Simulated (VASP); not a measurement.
# BiRh (P6_3/mmc) in VASP: a series of runs

BiRh is run at these levels: PBEsol; tasks: single point.

Everything below comes from runs of VASP 6.6.1. Logs are shortened: lines on timing, memory, paths and dates and some standing lists are left out, and cuts for length are marked.

### 1 The cell of the first run

It takes space group P6_3/mmc (No. 194, hexagonal). The conventional cell has a = 4.148 Å, b = 4.148 Å, c = 5.738 Å, α = 90.00°, β = 90.00°, γ = 120.00°. Bi (site symmetry -6m2) has 6 Rh at 2.79 Å and 6 Bi at 3.74 Å within 3.8 Å. Rh (site symmetry -3m) has 6 Bi at 2.79 Å and 2 Rh at 2.87 Å within 3.7 Å.

### 2 Single point, PBEsol

File INCAR:

```
SYSTEM = BiRh
PREC = Accurate
ENCUT = 520
EDIFF = 1E-6
ISMEAR = -1
SIGMA = 0.1
LREAL = .False.
LASPH = .True.
NELM = 80
ALGO = Normal
ISIF = 2
LWAVE = .False.
LCHARG = .True.
GGA = PS
LELF = .True.
LVHAR = .True.
NBANDS = 38
```

File KPOINTS:

```
Automatic mesh
0
Gamma
  8 8 5
  0 0 0
```

File POSCAR:

```
BiRh
1.0
    4.1478745992      0.0000000000      0.0000000000
   -2.0739372996      3.5921647715      0.0000000000
    0.0000000000      0.0000000000      5.7375217038
Bi Rh
2 2
Direct
    0.3333333333      0.6666666667      0.2500000000
    0.6666666667      0.3333333333      0.7500000000
    0.0000000000      0.0000000000      0.0000000000
    0.0000000000      0.0000000000      0.5000000000
```

Potentials or basis: VASP PAW PBE potentials, release 64 (Bi_d, Rh_pv).

On the command line:

```
cat potpaw_PBE.64/Bi_d/POTCAR potpaw_PBE.64/Rh_pv/POTCAR > POTCAR
mpirun -np 1 vasp_std > vasp.out
```

OUTCAR:

```text
SYSTEM = BiRh
   PREC = Accurate
   ENCUT = 520
   EDIFF = 1E-6
   ISMEAR = -1
   LREAL = .False.
   LASPH = .True.
   NELM = 80
   ISIF = 2
   GGA = PS

 ion  position               nearest neighbor table
   1  0.333  0.667  0.250-   3 2.79   4 2.79   3 2.79   4 2.79   3 2.79   4 2.79   2 3.74   2 3.74
                             2 3.74   2 3.74   2 3.74   2 3.74
   2  0.667  0.333  0.750-   3 2.79   4 2.79   3 2.79   4 2.79   3 2.79   4 2.79   1 3.74   1 3.74
                             1 3.74   1 3.74   1 3.74   1 3.74
   3  0.000  0.000  0.000-   1 2.79   2 2.79   2 2.79   1 2.79   2 2.79   1 2.79   4 2.87   4 2.87

   4  0.000  0.000  0.500-   1 2.79   2 2.79   2 2.79   1 2.79   2 2.79   1 2.79   3 2.87   3 2.87

  LATTYP: Found a hexagonal cell.
 ALAT       =     4.1478745992
 C/A-ratio  =     1.3832437714

  Lattice vectors:

 A1 = (   4.1478745992,   0.0000000000,   0.0000000000)
 A2 = (  -2.0739372996,   3.5921647715,   0.0000000000)
 A3 = (   0.0000000000,   0.0000000000,   5.7375217038)

Analysis of symmetry for initial positions (statically):
=====================================================================
 Subroutine PRICEL returns:
 Original cell was already a primitive cell.

 Routine SETGRP: Setting up the symmetry group for a
 hexagonal supercell.

 Subroutine GETGRP returns: Found 24 space group operations
 (whereof 12 operations were pure point group operations)
 out of a pool of 24 trial point group operations.

The static configuration has the point symmetry D_3d.
 The point group associated with its full space group is D_6h.

Analysis of symmetry for dynamics (positions and initial velocities):
=====================================================================
 Subroutine PRICEL returns:
 Original cell was already a primitive cell.

 Routine SETGRP: Setting up the symmetry group for a
 hexagonal supercell.

 Subroutine GETGRP returns: Found 24 space group operations
 (whereof 12 operations were pure point group operations)
 out of a pool of 24 trial point group operations.

The dynamic configuration has the point symmetry D_3d.
 The point group associated with its full space group is D_6h.

 Subroutine INISYM returns: Found 24 space group operations
 (whereof 12 operations are pure point group operations),
 and found     1 'primitive' translations

----------------------------------------------------------------------------------------

                                     Primitive cell

  volume of cell :      85.4882

  direct lattice vectors                    reciprocal lattice vectors
     4.147874599  0.000000000  0.000000000     0.241087327  0.139191833  0.000000000
    -2.073937300  3.592164771  0.000000000     0.000000000  0.278383667  0.000000000
     0.000000000  0.000000000  5.737521704     0.000000000  0.000000000  0.174291280

  length of vectors
     4.147874599  4.147874596  5.737521704     0.278383666  0.278383667  0.174291280

  position of ions in fractional coordinates (direct lattice)
     0.333333333  0.666666667  0.250000000
     0.666666667  0.333333333  0.750000000
     0.000000000  0.000000000  0.000000000
     0.000000000  0.000000000  0.500000000

  ion indices of the primitive-cell ions
   primitive index   ion index
                 1           1
                 2           2
                 3           3
                 4           4

----------------------------------------------------------------------------------------

 KPOINTS: Automatic mesh

Automatic generation of k-mesh.
 Grid dimensions read from file:
 generate k-points for:    8    8    5

 Generating k-lattice:

  Cartesian coordinates                     Fractional coordinates (reciprocal lattice)
     0.030135916  0.017398979  0.000000000     0.125000000 -0.000000000  0.000000000
     0.000000000  0.034797958  0.000000000     0.000000000  0.125000000  0.000000000
     0.000000000  0.000000000  0.034858256     0.000000000  0.000000000  0.200000000

  Length of vectors
     0.034797958  0.034797958  0.034858256

  Shift w.r.t. Gamma in fractional coordinates (k-lattice)
     0.000000000  0.000000000  0.000000000

 Subroutine IBZKPT returns following result:
 ===========================================

 Found     30 irreducible k-points:

 Following reciprocal coordinates:
            Coordinates               Weight
  0.000000  0.000000  0.000000      1.000000
  0.125000  0.000000  0.000000      6.000000
  0.250000  0.000000  0.000000      6.000000
  0.375000  0.000000  0.000000      6.000000
  0.500000  0.000000  0.000000      3.000000
  0.125000  0.125000  0.000000      6.000000
[... 16 lines left out ...]
  0.250000  0.000000  0.400000     12.000000
  0.375000  0.000000  0.400000     12.000000
 [... further k-points ...]
   k-points           NKPTS =     30   k-points in BZ     NKDIM =     30   number of bands    NBANDS=     38
   number of dos      NEDOS =    301   number of ions     NIONS =      4
   total plane-waves  NPLWV =  49152
   dimension x,y,z NGX =    32 NGY =   32 NGZ =   48
   dimension x,y,z NGXF=    64 NGYF=   64 NGZF=   96
   ions per type =               2   2
   NGX,Y,Z   is equivalent  to a cutoff of  12.83, 12.83, 13.91 a.u.
   NGXF,Y,Z  is equivalent  to a cutoff of  25.65, 25.65, 27.82 a.u.
 SYSTEM =  BiRh
   PREC   = accura    normal or accurate (medium, high low for compatibility)
   ISTART =      0    job   : 0-new  1-cont  2-samecut
   ICHARG =      2    charge: 1-file 2-atom 10-const
   ISPIN  =      1    spin polarized calculation?
   LNONCOLLINEAR =      F non collinear calculations
   LSORBIT =      F    spin-orbit coupling
   LASPH  =      T    aspherical Exc in radial PAW
   ENCUT  =  520.0 eV  38.22 Ry    6.18 a.u.   7.71  7.71 10.67*2*pi/ulx,y,z
   NELM   =     80;   NELMIN=  2; NELMDL= -5     # of ELM steps
   EDIFF  = 0.1E-05   stopping-criterion for ELM
   LREAL  =      F    real-space projection
   EDIFFG = 0.1E-04   stopping-criterion for IOM
   NSW    =      0    number of steps for IOM
   IBRION =     -1    ionic relax: 0-MD 1-quasi-New 2-CG
   NFREE  =      0    steps in history (QN), initial steepest desc. (CG)
   ISIF   =      2    stress and relaxation
   ISYM   =      2    0-nonsym 1-usesym 2-fastsym
   POTIM  = 0.5000    time-step for ionic-motion
   TEBEG  =    0.0;   TEEND  =   0.0 temperature during run
   PSTRESS=    0.0 pullay stress
   NELECT =      60.0000    total number of electrons
   NUPDOWN=      -1.0000    fix difference up-down
   EMIN   =  10.00;   EMAX   =-10.00  energy-range for DOS
   EFERMI =   0.00;   METHOD = LEGACY
   ISMEAR =    -1;   SIGMA  =   0.10  broadening in eV -4-tet -1-fermi 0-gaus
   EFERMI_NEDOS =   21; number of points for ismear=-14 and -15
   IALGO  =     38    algorithm
   IMIX   =      4    mixing-type and parameters
     AMIX     =   0.40;   BMIX     =  1.00
     AMIX_MAG =   1.60;   BMIX_MAG =  1.00
  volume/ion in A,a.u.               =      21.37       144.23
  Fermi-wavevector in a.u.,A,eV,Ry     =   1.454867  2.749299 28.798593  2.116637
  Thomas-Fermi vector in A             =   2.571968
   LORBIT       =      0    0 simple, 1 ext, 2 COOP (PROOUT), +10 PAW based schemes
   GGA     = PS    functional components
   LHFCALC =     F    Hartree Fock is set to
   AEXX    =    0.0000 exact exchange contribution
   IVDW    =     0    specifies the selected vdW correction
   LEPSILON=     F    determine dielectric tensor
   LRPA    =     F    only Hartree local field effects (RPA)
 non-spin polarized calculation
  energy-cutoff  :      520.00
  volume of cell :       85.49
 maximum number of plane-waves:      2332
 NGX is ok and might be reduce to    32
   NGX = 15   NGY = 15   NGZ = 21

 number of electron      59.9999994 magnetization

 Free energy of the ion-electron system (eV)
  ---------------------------------------------------
  ext. energy  EPLUGINS =         0.00000000
  ---------------------------------------------------
  free energy    TOTEN  =       -25.52901312 eV

  energy without entropy =      -25.44386963  energy(sigma->0) =      -25.48644138

 E-fermi :   9.2438     XC(G=0): -11.8130

 val. band max:        9.2218054238   @ k =   0.3750   0.0000   0.2000
 cond. band min:       9.2978599551   @ k =   0.0000   0.0000   0.4000
 fundamental gap:      0.0760545313
 Fermi energy:         9.2437879241

 k-point     1 :       0.0000    0.0000    0.0000
  band No.  band energies     occupation
      1     -36.7756      2.00000
      2     -36.5862      2.00000
      3     -36.5862      2.00000
      4     -36.5652      2.00000
      5     -36.5650      2.00000
      6     -36.5650      2.00000
[... 30 lines left out ...]
     37      15.9566      0.00000
     38      15.9566      0.00000

 k-point     2 :       0.1250    0.0000    0.0000
  band No.  band energies     occupation
      1     -36.7755      2.00000
      2     -36.5868      2.00000
      3     -36.5863      2.00000
      4     -36.5654      2.00000
      5     -36.5652      2.00000
      6     -36.5652      2.00000
[... 30 lines left out ...]
     37      16.0427      0.00000
     38      16.7504      0.00000

 k-point     3 :       0.2500    0.0000    0.0000
  band No.  band energies     occupation
      1     -36.7751      2.00000
      2     -36.5883      2.00000
      3     -36.5865      2.00000
      4     -36.5665      2.00000
      5     -36.5656      2.00000
      6     -36.5653      2.00000
[... 30 lines left out ...]
     37      16.0686      0.00000
     38      16.7700      0.00000

 k-point     4 :       0.3750    0.0000    0.0000
  band No.  band energies     occupation
      1     -36.7748      2.00000
      2     -36.5898      2.00000
      3     -36.5868      2.00000
      4     -36.5675      2.00000
      5     -36.5660      2.00000
      6     -36.5653      2.00000
[... 30 lines left out ...]
     37      16.0589      0.00000
     38      16.0908      0.00000
[... 703 lines left out ...]
      4     -36.5790      2.00000
      5     -36.5728      2.00000
      6     -36.5725      2.00000
[... 30 lines left out ...]
     37      15.9026      0.00000
     38      16.5791      0.00000

 k-point    23 :       0.2500    0.0000    0.4000
  band No.  band energies     occupation
      1     -36.7033      2.00000
      2     -36.6384      2.00000
      3     -36.5808      2.00000
      4     -36.5793      2.00000
      5     -36.5740      2.00000
      6     -36.5728      2.00000
[... 30 lines left out ...]
     37      17.1985      0.00000
     38      17.9026      0.00000

 k-point    24 :       0.3750    0.0000    0.4000
  band No.  band energies     occupation
      1     -36.7030      2.00000
      2     -36.6383      2.00000
      3     -36.5821      2.00000
      4     -36.5796      2.00000
      5     -36.5752      2.00000
      6     -36.5732      2.00000
[... 30 lines left out ...]
     37      17.2546      0.00000
     38      18.2936      0.00000

 [... further k-points ...]

------------------------ aborting loop because EDIFF is reached ----------------------------------------

  FORCE on cell =-STRESS in cart. coord.  units (eV):
  Direction    XX          YY          ZZ          XY          YZ          ZX
  --------------------------------------------------------------------------------------
  -------------------------------------------------------------------------------------
  Total       -2.0139889     -2.0139889     -2.6592067      0.0000000      0.0000000     -0.0000000
  in kB      -37.7451757    -37.7451756    -49.8375260      0.0000000      0.0000000     -0.0000000
  external PRESSURE =     -41.7759591 kB  Pullay stress =       0.0000000 kB

 VOLUME and BASIS-vectors are now :
 -----------------------------------------------------------------------------
  energy-cutoff  :      520.00
  volume of cell :       85.49
      direct lattice vectors                 reciprocal lattice vectors
     4.147874599  0.000000000  0.000000000     0.241087327  0.139191833  0.000000000
    -2.073937300  3.592164771  0.000000000     0.000000000  0.278383667  0.000000000
     0.000000000  0.000000000  5.737521704     0.000000000  0.000000000  0.174291280

 POSITION                                       TOTAL-FORCE (eV/Angst)
 -----------------------------------------------------------------------------------
     -0.00000      2.39478      1.43438         0.000000     -0.000000      0.000000
      2.07394      1.19739      4.30314        -0.000000      0.000000      0.000000
      0.00000      0.00000      0.00000         0.000000      0.000000      0.000000
      0.00000      0.00000      2.86876         0.000000      0.000000      0.000000
 -----------------------------------------------------------------------------------
    total drift:                               -0.000000      0.000000     -0.000000

  FREE ENERGIE OF THE ION-ELECTRON SYSTEM (eV)
  ---------------------------------------------------
  free  energy   TOTEN  =       -25.5290131204 eV

  energy  without entropy=      -25.4438696305  energy(sigma->0) =      -25.48644138
```

Run time: 2.4 min. Hardware: 1 thread of Intel Xeon 8259CL, shared host; peak memory 0.25 GiB.

What came out:

```yaml
Free_energy: -25.5290 eV
Pressure: -4.2 GPa
Band_gap_on_the_k_mesh: zero (bands 30 and 31 overlap by 2.60 eV)
```

Caveat: the cell stands under tension; the PAW data sets were made with another functional, which shifts forces and pressure a little; spin-orbit coupling is left out, which moves the levels of the heavy elements.

### 3 Single point, PBEsol

This run uses another cell than the first one, of 21.99 Å³/atom.

File INCAR:

```
SYSTEM = BiRh
PREC     = Accurate       ! precision mode
ENCUT    = 520            ! plane-wave cutoff, eV
EDIFF    = 1E-6           ! SCF threshold, eV
ISMEAR   = -1             ! smearing method
SIGMA    = 0.1            ! smearing width, eV
LREAL    = .FALSE.        ! projectors in reciprocal space
LASPH    = .TRUE.         ! aspherical terms in the spheres
NELM     = 80             ! most SCF steps
ALGO     = Normal         ! electronic algorithm
ISIF     = 2              ! what is computed and relaxed
LWAVE    = .FALSE.        ! write WAVECAR
LCHARG   = .FALSE.        ! write CHGCAR
GGA      = PS             ! functional
NBANDS   = 38             ! bands
```

File KPOINTS:

```
regular mesh
0
G
  8 8 5
  0 0 0
```

File POSCAR:

```
BiRh
1.0
    4.1873805445      0.0000000000      0.0000000000
   -2.0936902723      3.6263779237      0.0000000000
    0.0000000000      0.0000000000      5.7921680566
Bi Rh
2 2
Direct
    0.3333333333      0.6666666667      0.2500000000
    0.6666666667      0.3333333333      0.7500000000
    0.0000000000      0.0000000000      0.0000000000
    0.0000000000      0.0000000000      0.5000000000
```

Potentials or basis: VASP PAW PBE potentials, release 64 (Bi_d, Rh_pv).

On the command line:

```
cat potpaw_PBE.64/Bi_d/POTCAR potpaw_PBE.64/Rh_pv/POTCAR > POTCAR
mpirun -np 1 vasp_std > vasp.out
```

Wall time 2.4 min (1 thread of Intel Xeon 8259CL, shared host); peak memory 0.25 GiB.

It converged, with:

```yaml
Free_energy: -25.4434 eV
Pressure: -7.1 GPa
Band_gap_on_the_k_mesh: zero (bands 30 and 31 overlap by 2.45 eV)
```

Stress tensor (GPa, compression positive):
```
-6.61  0.00  0.00
 0.00 -6.61  0.00
 0.00  0.00 -7.95
```

Levels at points of the mesh, in eV from the Fermi level:
| k point | band 28 | band 29 | band 30 | band 31 | band 32 | band 33 |
| --- | --- | --- | --- | --- | --- | --- |
| (0.00, 0.00, 0.00) | -0.88 | 1.23 | 1.24 | 1.24 | 3.10 | 3.32 |
| (0.50, 0.00, 0.00) | -1.46 | -1.04 | -0.89 | -0.82 | -0.08 | 2.65 |

Caveat: the cell stands under tension; the PAW data sets were made with another functional, which shifts forces and pressure a little; spin-orbit coupling is left out, which moves the levels of the heavy elements.
